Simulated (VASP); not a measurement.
A run of VASP 6.6.1 is set up as follows.

INCAR

```
  PREC = Accurate
  ENCUT = 520
  EDIFF = 1E-6
  ISMEAR = -1
  SIGMA = 0.05
  LREAL = False
  LASPH = True
  NELM = 100
  ALGO = Normal
  ISIF = 2
  LWAVE = False
  LCHARG = False
  ISPIN = 2
  MAGMOM = 0.6 -2
  LORBIT = 11
  LMAXMIX = 6
  METAGGA = R2SCAN
  LMIXTAU = True
```

File KPOINTS:

```
regular mesh
0
Gamma
  6 6 6
```

File POSCAR:

```
TmIr
1.0
    3.3530000000      0.0000000000      0.0000000000
    0.0000000000      3.3530000000      0.0000000000
    0.0000000000      0.0000000000      3.3530000000
Ir Tm
1 1
Direct
    0.0000000000      0.0000000000      0.0000000000
    0.5000000000      0.5000000000      0.5000000000
```

Potentials or basis: VASP PAW PBE potentials, release 64 (Ir, Tm).

Launch:

```bash
$ cat potpaw_PBE.64/Ir/POTCAR potpaw_PBE.64/Tm/POTCAR > POTCAR
$ mpirun -np 1 vasp_std > vasp.out
```

(1) What does it give for the site moments?

(2) Estimate the pressure.

(3) Estimate the net moment.

Answers

(1) Ir -0.08; Tm -1.68 μB.

(2) 1.2 GPa.

(3) -1.77 μB per cell.

Caveat: the magnetic or orbital state may not be the lowest; the PAW data sets were made with another functional, which shifts forces and pressure a little.

Run time: the r2SCAN single point behind this (2 atoms in its input) needed 6.1 min on one MPI rank of Intel Xeon Platinum 8488C (Sapphire Rapids). The host was shared, so the time is rough.
